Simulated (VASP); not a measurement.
# K8Mg8BrF23 (a cell with a defect) in VASP: single point with PBE

Aim: the single point of K8Mg8BrF23 (a cell with a defect) with PBE.

All numbers are computed with VASP 6.6.1; they aren't measurements. Logs are shortened: lines on timing, memory, paths and dates and some standing lists are left out, and cuts for length are marked.

## 1. The cell of the first run

The cell holds a defect, 40 atoms: a = 7.972 Å, b = 7.972 Å, c = 7.972 Å, α = 90.00°, β = 90.00°, γ = 90.00°.

## 2. Single point, PBE

The input, INCAR:

```
SYSTEM = K8Mg8BrF23
PREC = Accurate
ENCUT = 520
EDIFF = 1E-6
ISMEAR = 0
SIGMA = 0.01
LREAL = Auto
LASPH = .True.
NELM = 100
ALGO = Normal
ISIF = 2
LWAVE = .False.
LCHARG = .False.
GGA = PE
NBANDS = 154
KPAR = 2
```

The input, KPOINTS:

```
regular mesh
0
Gamma
  2 2 2
  0 0 0
```

The input, POSCAR:

```
K8Mg8BrF23
1.0
    7.9718000000      0.0000000000      0.0000000000
    0.0000000000      7.9718000000      0.0000000000
    0.0000000000      0.0000000000      7.9718000000
K Mg Br F
8 8 1 23
Direct
    0.2500000000      0.2630141370      0.2630141370
    0.2500000000      0.2630141370      0.7369858630
    0.2500000000      0.7369858630      0.2630141370
    0.2500000000      0.7369858630      0.7369858630
    0.7500000000      0.2542654848      0.2542654848
    0.7500000000      0.2542654848      0.7457345152
    0.7500000000      0.7457345152      0.2542654848
    0.7500000000      0.7457345152      0.7457345152
   -0.0299251962      0.0000000000      0.0000000000
   -0.0029693146      0.0000000000      0.5000000000
   -0.0029693146      0.5000000000      0.0000000000
   -0.0019456467      0.5000000000      0.5000000000
    0.5299251962      0.0000000000      0.0000000000
    0.5029693146      0.0000000000      0.5000000000
    0.5029693146      0.5000000000      0.0000000000
    0.5019456467      0.5000000000      0.5000000000
    0.2500000000      0.0000000000      0.0000000000
    0.2500000000      0.0000000000      0.5000000000
    0.2500000000      0.5000000000      0.0000000000
    0.2500000000      0.5000000000      0.5000000000
    0.7500000000      0.0000000000      0.0000000000
    0.7500000000      0.0000000000      0.5000000000
    0.7500000000      0.5000000000      0.0000000000
    0.7500000000      0.5000000000      0.5000000000
   -0.0185376734      0.2532770759      0.0000000000
    0.0013958566      0.2514463374      0.5000000000
   -0.0185376734      0.7467229241      0.0000000000
    0.0013958566      0.7485536626      0.5000000000
    0.5185376734      0.2532770759      0.0000000000
    0.4986041434      0.2514463374      0.5000000000
    0.5185376734      0.7467229241      0.0000000000
    0.4986041434      0.7485536626      0.5000000000
   -0.0185376734      0.0000000000      0.2532770759
   -0.0185376734      0.0000000000      0.7467229241
    0.0013958566      0.5000000000      0.2514463374
    0.0013958566      0.5000000000      0.7485536626
    0.5185376734      0.0000000000      0.2532770759
    0.5185376734      0.0000000000      0.7467229241
    0.4986041434      0.5000000000      0.2514463374
    0.4986041434      0.5000000000      0.7485536626
```

Potentials or basis: VASP PAW PBE potentials, release 64 (K_sv, Mg, Br, F).

The run is started by

```sh
cat potpaw_PBE.64/K_sv/POTCAR potpaw_PBE.64/Mg/POTCAR potpaw_PBE.64/Br/POTCAR potpaw_PBE.64/F/POTCAR > POTCAR
mpirun -np 4 vasp_std > vasp.out
```

OUTCAR:

```text
SYSTEM = K8Mg8BrF23
   PREC = Accurate
   ENCUT = 520
   EDIFF = 1E-6
   ISMEAR = 0
   LREAL = Auto
   LASPH = .True.
   NELM = 100
   ISIF = 2
   GGA = PE

 ion  position               nearest neighbor table
   1  0.250  0.263  0.263-  20 2.67  26 2.74  30 2.74  35 2.74  39 2.74  19 2.82  18 2.82  17 2.97
                            12 3.34  16 3.34  10 3.47  14 3.47  15 3.47  11 3.47  13 3.71   9 3.71
   2  0.250  0.263  0.737-  20 2.67  26 2.74  30 2.74  36 2.74  40 2.74  19 2.82  18 2.82  17 2.97
                            12 3.34  16 3.34  10 3.47  14 3.47  15 3.47  11 3.47  13 3.71   9 3.71
   3  0.250  0.737  0.263-  20 2.67  28 2.74  32 2.74  35 2.74  39 2.74  19 2.82  18 2.82  17 2.97
                            12 3.34  16 3.34  10 3.47  14 3.47  15 3.47  11 3.47  13 3.71   9 3.71
   4  0.250  0.737  0.737-  20 2.67  28 2.74  32 2.74  36 2.74  40 2.74  19 2.82  18 2.82  17 2.97
                            12 3.34  16 3.34  10 3.47  14 3.47  15 3.47  11 3.47  13 3.71   9 3.71
   5  0.750  0.254  0.254-  25 2.74  29 2.74  33 2.74  37 2.74  24 2.77  26 2.80  35 2.80  30 2.80
                            39 2.80  23 2.82  22 2.82  13 3.36   9 3.36  16 3.40  12 3.40  10 3.44
   6  0.750  0.254  0.746-  25 2.74  29 2.74  34 2.74  38 2.74  24 2.77  26 2.80  36 2.80  30 2.80
                            40 2.80  23 2.82  22 2.82  13 3.36   9 3.36  16 3.40  12 3.40  10 3.44
   7  0.750  0.746  0.254-  27 2.74  31 2.74  33 2.74  37 2.74  24 2.77  28 2.80  35 2.80  32 2.80
                            39 2.80  23 2.82  22 2.82  13 3.36   9 3.36  16 3.40  12 3.40  10 3.44
   8  0.750  0.746  0.746-  27 2.74  31 2.74  34 2.74  38 2.74  24 2.77  28 2.80  36 2.80  32 2.80
                            40 2.80  23 2.82  22 2.82  13 3.36   9 3.36  16 3.40  12 3.40  10 3.44
   9  0.970  0.000  0.000-  21 1.75  25 2.02  27 2.02  33 2.02  34 2.02  17 2.23   7 3.36   8 3.36
                             5 3.36   6 3.36  13 3.51   4 3.71   1 3.71   2 3.71   3 3.71
  10  0.997  0.000  0.500-  22 1.97  33 1.97  34 1.97  26 2.00  28 2.00  18 2.02   7 3.44   8 3.44
                             5 3.44   6 3.44   3 3.47   4 3.47   1 3.47   2 3.47
  11  0.997  0.500  0.000-  23 1.97  25 1.97  27 1.97  35 2.00  36 2.00  19 2.02   7 3.44   8 3.44
                             5 3.44   6 3.44   3 3.47   4 3.47   1 3.47   2 3.47
  12  0.998  0.500  0.500-  24 1.98  26 1.98  28 1.98  35 1.98  36 1.98  20 2.01   3 3.34   4 3.34
                             1 3.34   2 3.34   7 3.40   8 3.40   5 3.40   6 3.40
  13  0.530  0.000  0.000-  21 1.75  29 2.02  31 2.02  37 2.02  38 2.02  17 2.23   7 3.36   8 3.36
                             5 3.36   6 3.36   9 3.51   4 3.71   1 3.71   2 3.71   3 3.71
  14  0.503  0.000  0.500-  22 1.97  37 1.97  38 1.97  30 2.00  32 2.00  18 2.02   7 3.44   8 3.44
                             5 3.44   6 3.44   3 3.47   4 3.47   1 3.47   2 3.47
  15  0.503  0.500  0.000-  23 1.97  29 1.97  31 1.97  39 2.00  40 2.00  19 2.02   7 3.44   8 3.44
                             5 3.44   6 3.44   3 3.47   4 3.47   1 3.47   2 3.47
  16  0.502  0.500  0.500-  24 1.98  30 1.98  32 1.98  39 1.98  40 1.98  20 2.01   3 3.34   4 3.34
                             1 3.34   2 3.34   7 3.40   8 3.40   5 3.40   6 3.40
  17  0.250  0.000  0.000-   9 2.23  13 2.23   3 2.97   4 2.97   1 2.97   2 2.97
  18  0.250  0.000  0.500-  10 2.02  14 2.02   3 2.82   4 2.82   1 2.82   2 2.82
  19  0.250  0.500  0.000-  11 2.02  15 2.02   3 2.82   4 2.82   1 2.82   2 2.82
  20  0.250  0.500  0.500-  12 2.01  16 2.01   3 2.67   4 2.67   1 2.67   2 2.67
  21  0.750  0.000  0.000-   9 1.75  13 1.75
  22  0.750  0.000  0.500-  10 1.97  14 1.97   7 2.82   8 2.82   5 2.82   6 2.82
  23  0.750  0.500  0.000-  11 1.97  15 1.97   7 2.82   8 2.82   5 2.82   6 2.82
  24  0.750  0.500  0.500-  12 1.98  16 1.98   7 2.77   8 2.77   5 2.77   6 2.77
  25  0.981  0.253  0.000-  11 1.97   9 2.02   5 2.74   6 2.74
  26  0.001  0.251  0.500-  12 1.98  10 2.00   1 2.74   2 2.74   5 2.80   6 2.80
  27  0.981  0.747  0.000-  11 1.97   9 2.02   7 2.74   8 2.74
  28  0.001  0.749  0.500-  12 1.98  10 2.00   3 2.74   4 2.74   7 2.80   8 2.80
  29  0.519  0.253  0.000-  15 1.97  13 2.02   5 2.74   6 2.74
  30  0.499  0.251  0.500-  16 1.98  14 2.00   1 2.74   2 2.74   5 2.80   6 2.80
  31  0.519  0.747  0.000-  15 1.97  13 2.02   7 2.74   8 2.74
  32  0.499  0.749  0.500-  16 1.98  14 2.00   3 2.74   4 2.74   7 2.80   8 2.80
  33  0.981  0.000  0.253-  10 1.97   9 2.02   5 2.74   7 2.74
  34  0.981  0.000  0.747-  10 1.97   9 2.02   6 2.74   8 2.74
  35  0.001  0.500  0.251-  12 1.98  11 2.00   1 2.74   3 2.74   5 2.80   7 2.80
  36  0.001  0.500  0.749-  12 1.98  11 2.00   2 2.74   4 2.74   6 2.80   8 2.80
  37  0.519  0.000  0.253-  14 1.97  13 2.02   5 2.74   7 2.74
  38  0.519  0.000  0.747-  14 1.97  13 2.02   6 2.74   8 2.74
  39  0.499  0.500  0.251-  16 1.98  15 2.00   1 2.74   3 2.74   5 2.80   7 2.80
  40  0.499  0.500  0.749-  16 1.98  15 2.00   2 2.74   4 2.74   6 2.80   8 2.80

  LATTYP: Found a simple cubic cell.
 ALAT       =     7.9718000000

  Lattice vectors:

 A1 = (   7.9718000000,   0.0000000000,   0.0000000000)
 A2 = (   0.0000000000,   7.9718000000,   0.0000000000)
 A3 = (   0.0000000000,   0.0000000000,   7.9718000000)

Analysis of symmetry for initial positions (statically):
=====================================================================
 Subroutine PRICEL returns:
 Original cell was already a primitive cell.

 Routine SETGRP: Setting up the symmetry group for a
 simple cubic supercell.

 Subroutine GETGRP returns: Found 16 space group operations
 (whereof  8 operations were pure point group operations)
 out of a pool of 48 trial point group operations.

The static configuration has the point symmetry C_4v.
 The point group associated with its full space group is D_4h.

[... 137 lines left out ...]
     0.000000000  0.000000000  0.000000000

 Subroutine IBZKPT returns following result:
 ===========================================

 Found      6 irreducible k-points:

 Following reciprocal coordinates:
            Coordinates               Weight
  0.000000  0.000000  0.000000      1.000000
  0.500000  0.000000  0.000000      1.000000
  0.000000  0.500000  0.000000      2.000000
  0.500000  0.500000  0.000000      2.000000
  0.000000  0.500000  0.500000      1.000000
  0.500000  0.500000  0.500000      1.000000
   k-points           NKPTS =      6   k-points in BZ     NKDIM =      6   number of bands    NBANDS=    154
   number of dos      NEDOS =    301   number of ions     NIONS =     40
   total plane-waves  NPLWV = 216000
   dimension x,y,z NGX =    60 NGY =   60 NGZ =   60
   dimension x,y,z NGXF=   120 NGYF=  120 NGZF=  120
   ions per type =               8   8   1  23
   NGX,Y,Z   is equivalent  to a cutoff of  12.51, 12.51, 12.51 a.u.
   NGXF,Y,Z  is equivalent  to a cutoff of  25.03, 25.03, 25.03 a.u.
 SYSTEM =  K8Mg8BrF23
   PREC   = accura    normal or accurate (medium, high low for compatibility)
   ISTART =      0    job   : 0-new  1-cont  2-samecut
   ICHARG =      2    charge: 1-file 2-atom 10-const
   ISPIN  =      1    spin polarized calculation?
   LNONCOLLINEAR =      F non collinear calculations
   LSORBIT =      F    spin-orbit coupling
   LASPH  =      T    aspherical Exc in radial PAW
   ENCUT  =  520.0 eV  38.22 Ry    6.18 a.u.  14.82 14.82 14.82*2*pi/ulx,y,z
   NELM   =    100;   NELMIN=  2; NELMDL= -5     # of ELM steps
   EDIFF  = 0.1E-05   stopping-criterion for ELM
   LREAL  =      T    real-space projection
   EDIFFG = 0.1E-04   stopping-criterion for IOM
   NSW    =      0    number of steps for IOM
   IBRION =     -1    ionic relax: 0-MD 1-quasi-New 2-CG
   NFREE  =      0    steps in history (QN), initial steepest desc. (CG)
   ISIF   =      2    stress and relaxation
   ISYM   =      2    0-nonsym 1-usesym 2-fastsym
   POTIM  = 0.5000    time-step for ionic-motion
   TEBEG  =    0.0;   TEEND  =   0.0 temperature during run
   PSTRESS=    0.0 pullay stress
   NELECT =     256.0000    total number of electrons
   NUPDOWN=      -1.0000    fix difference up-down
   EMIN   =  10.00;   EMAX   =-10.00  energy-range for DOS
   EFERMI =   0.00;   METHOD = LEGACY
   ISMEAR =     0;   SIGMA  =   0.01  broadening in eV -4-tet -1-fermi 0-gaus
   EFERMI_NEDOS =   21; number of points for ismear=-14 and -15
   IALGO  =     38    algorithm
   IMIX   =      4    mixing-type and parameters
     AMIX     =   0.40;   BMIX     =  1.00
     AMIX_MAG =   1.60;   BMIX_MAG =  1.00
  volume/ion in A,a.u.               =      12.67        85.47
  Fermi-wavevector in a.u.,A,eV,Ry     =   1.303962  2.464132 23.134232  1.700318
  Thomas-Fermi vector in A             =   2.434930
   LORBIT       =      0    0 simple, 1 ext, 2 COOP (PROOUT), +10 PAW based schemes
   GGA     = PE    functional components
   LHFCALC =     F    Hartree Fock is set to
   AEXX    =    0.0000 exact exchange contribution
   IVDW    =     0    specifies the selected vdW correction
   LEPSILON=     F    determine dielectric tensor
   LRPA    =     F    only Hartree local field effects (RPA)
 non-spin polarized calculation
 Gauss-broadening in eV      SIGMA  =   0.01
  energy-cutoff  :      520.00
  volume of cell :      506.60
 maximum number of plane-waves:     13704
 NGX is ok and might be reduce to    60
   NGX = 29   NGY = 29   NGZ = 29

 number of electron     255.9999785 magnetization

 Free energy of the ion-electron system (eV)
  ---------------------------------------------------
  ext. energy  EPLUGINS =         0.00000000
  ---------------------------------------------------
  free energy    TOTEN  =      -189.21513685 eV

  energy without entropy =     -189.21513685  energy(sigma->0) =     -189.21513685

 E-fermi :  -0.1008     XC(G=0):  -9.8052

 val. band max:       -0.1486801631   @ k =   0.0000   0.0000   0.0000
 cond. band min:       6.1417912853   @ k =   0.0000   0.0000   0.0000
 fundamental gap:      6.2904714484
 Fermi energy:        -0.1007926355

 k-point     1 :       0.0000    0.0000    0.0000
  band No.  band energies     occupation
      1     -27.0210      2.00000
      2     -26.9910      2.00000
      3     -26.9910      2.00000
      4     -26.9703      2.00000
      5     -26.8785      2.00000
      6     -26.8518      2.00000
[... 847 lines left out ...]
    139       9.5321      0.00000
    140       9.6806      0.00000
 [bands above 140 left out]

------------------------ aborting loop because EDIFF is reached ----------------------------------------

  FORCE on cell =-STRESS in cart. coord.  units (eV):
  Direction    XX          YY          ZZ          XY          YZ          ZX
  --------------------------------------------------------------------------------------
  -------------------------------------------------------------------------------------
  Total       39.7829931     18.4436821     18.4436821     -0.0000000      0.0000000      0.0000000
  in kB      125.8168632     58.3296038     58.3296038     -0.0000000      0.0000000      0.0000000
  external PRESSURE =      80.8253570 kB  Pullay stress =       0.0000000 kB

 VOLUME and BASIS-vectors are now :
 -----------------------------------------------------------------------------
  energy-cutoff  :      520.00
  volume of cell :      506.60
      direct lattice vectors                 reciprocal lattice vectors
     7.971800000  0.000000000  0.000000000     0.125442184  0.000000000  0.000000000
     0.000000000  7.971800000  0.000000000     0.000000000  0.125442184  0.000000000
     0.000000000  0.000000000  7.971800000     0.000000000  0.000000000  0.125442184

 POSITION                                       TOTAL-FORCE (eV/Angst)
 -----------------------------------------------------------------------------------
      1.99295      2.09670      2.09670         0.000000     -0.006503     -0.006503
      1.99295      2.09670      5.87510         0.000000     -0.006503      0.006503
      1.99295      5.87510      2.09670         0.000000      0.006503     -0.006503
      1.99295      5.87510      5.87510         0.000000      0.006503      0.006503
      5.97885      2.02695      2.02695         0.000000      0.004516      0.004516
      5.97885      2.02695      5.94485         0.000000      0.004516     -0.004516
[... 32 lines left out ...]
      3.97477      3.98590      2.00448         0.003294      0.000000     -0.003484
      3.97477      3.98590      5.96732         0.003294      0.000000      0.003484
 -----------------------------------------------------------------------------------
    total drift:                                0.000000      0.000000      0.000000

  FREE ENERGIE OF THE ION-ELECTRON SYSTEM (eV)
  ---------------------------------------------------
  free  energy   TOTEN  =      -189.2151368511 eV

  energy  without entropy=     -189.2151368511  energy(sigma->0) =     -189.21513685
```

Run time: 4.2 min. Hardware: 4 MPI ranks of Intel Xeon Platinum 8259CL at 2.50GHz (Skylake/Cascade Lake), shared host; peak memory 0.43 GiB.

Results:

```yaml
Free_energy: -189.2151 eV
Pressure: 8.1 GPa
Largest_force: 0.009 eV/Å
Band_gap_on_the_k_mesh: 6.29 eV
```

Forces in eV/Å, atoms in the order of the input:
```
K    0.000 -0.007 -0.007
K    0.000 -0.007  0.007
K    0.000  0.007 -0.007
K    0.000  0.007  0.007
K    0.000  0.005  0.005
K    0.000  0.005 -0.005
K    0.000 -0.005  0.005
K    0.000 -0.005 -0.005
Mg   0.006  0.000  0.000
Mg  -0.005  0.000  0.000
Mg  -0.005  0.000  0.000
Mg   0.001  0.000  0.000
Mg  -0.006  0.000  0.000
Mg   0.005  0.000  0.000
Mg   0.005  0.000  0.000
Mg  -0.001  0.000  0.000
Br   0.000  0.000  0.000
F    0.000  0.000  0.000
F    0.000  0.000  0.000
F    0.000  0.000  0.000
F    0.000  0.000  0.000
F    0.000  0.000  0.000
F    0.000  0.000  0.000
F    0.000  0.000  0.000
F    0.008 -0.003  0.000
F   -0.003 -0.003  0.000
F    0.008  0.003  0.000
F   -0.003  0.003  0.000
F   -0.008 -0.003  0.000
F    0.003 -0.003  0.000
F   -0.008  0.003  0.000
F    0.003  0.003  0.000
F    0.008  0.000 -0.003
F    0.008  0.000  0.003
F   -0.003  0.000 -0.003
F   -0.003  0.000  0.003
F   -0.008  0.000 -0.003
F   -0.008  0.000  0.003
F    0.003  0.000 -0.003
F    0.003  0.000  0.003
```
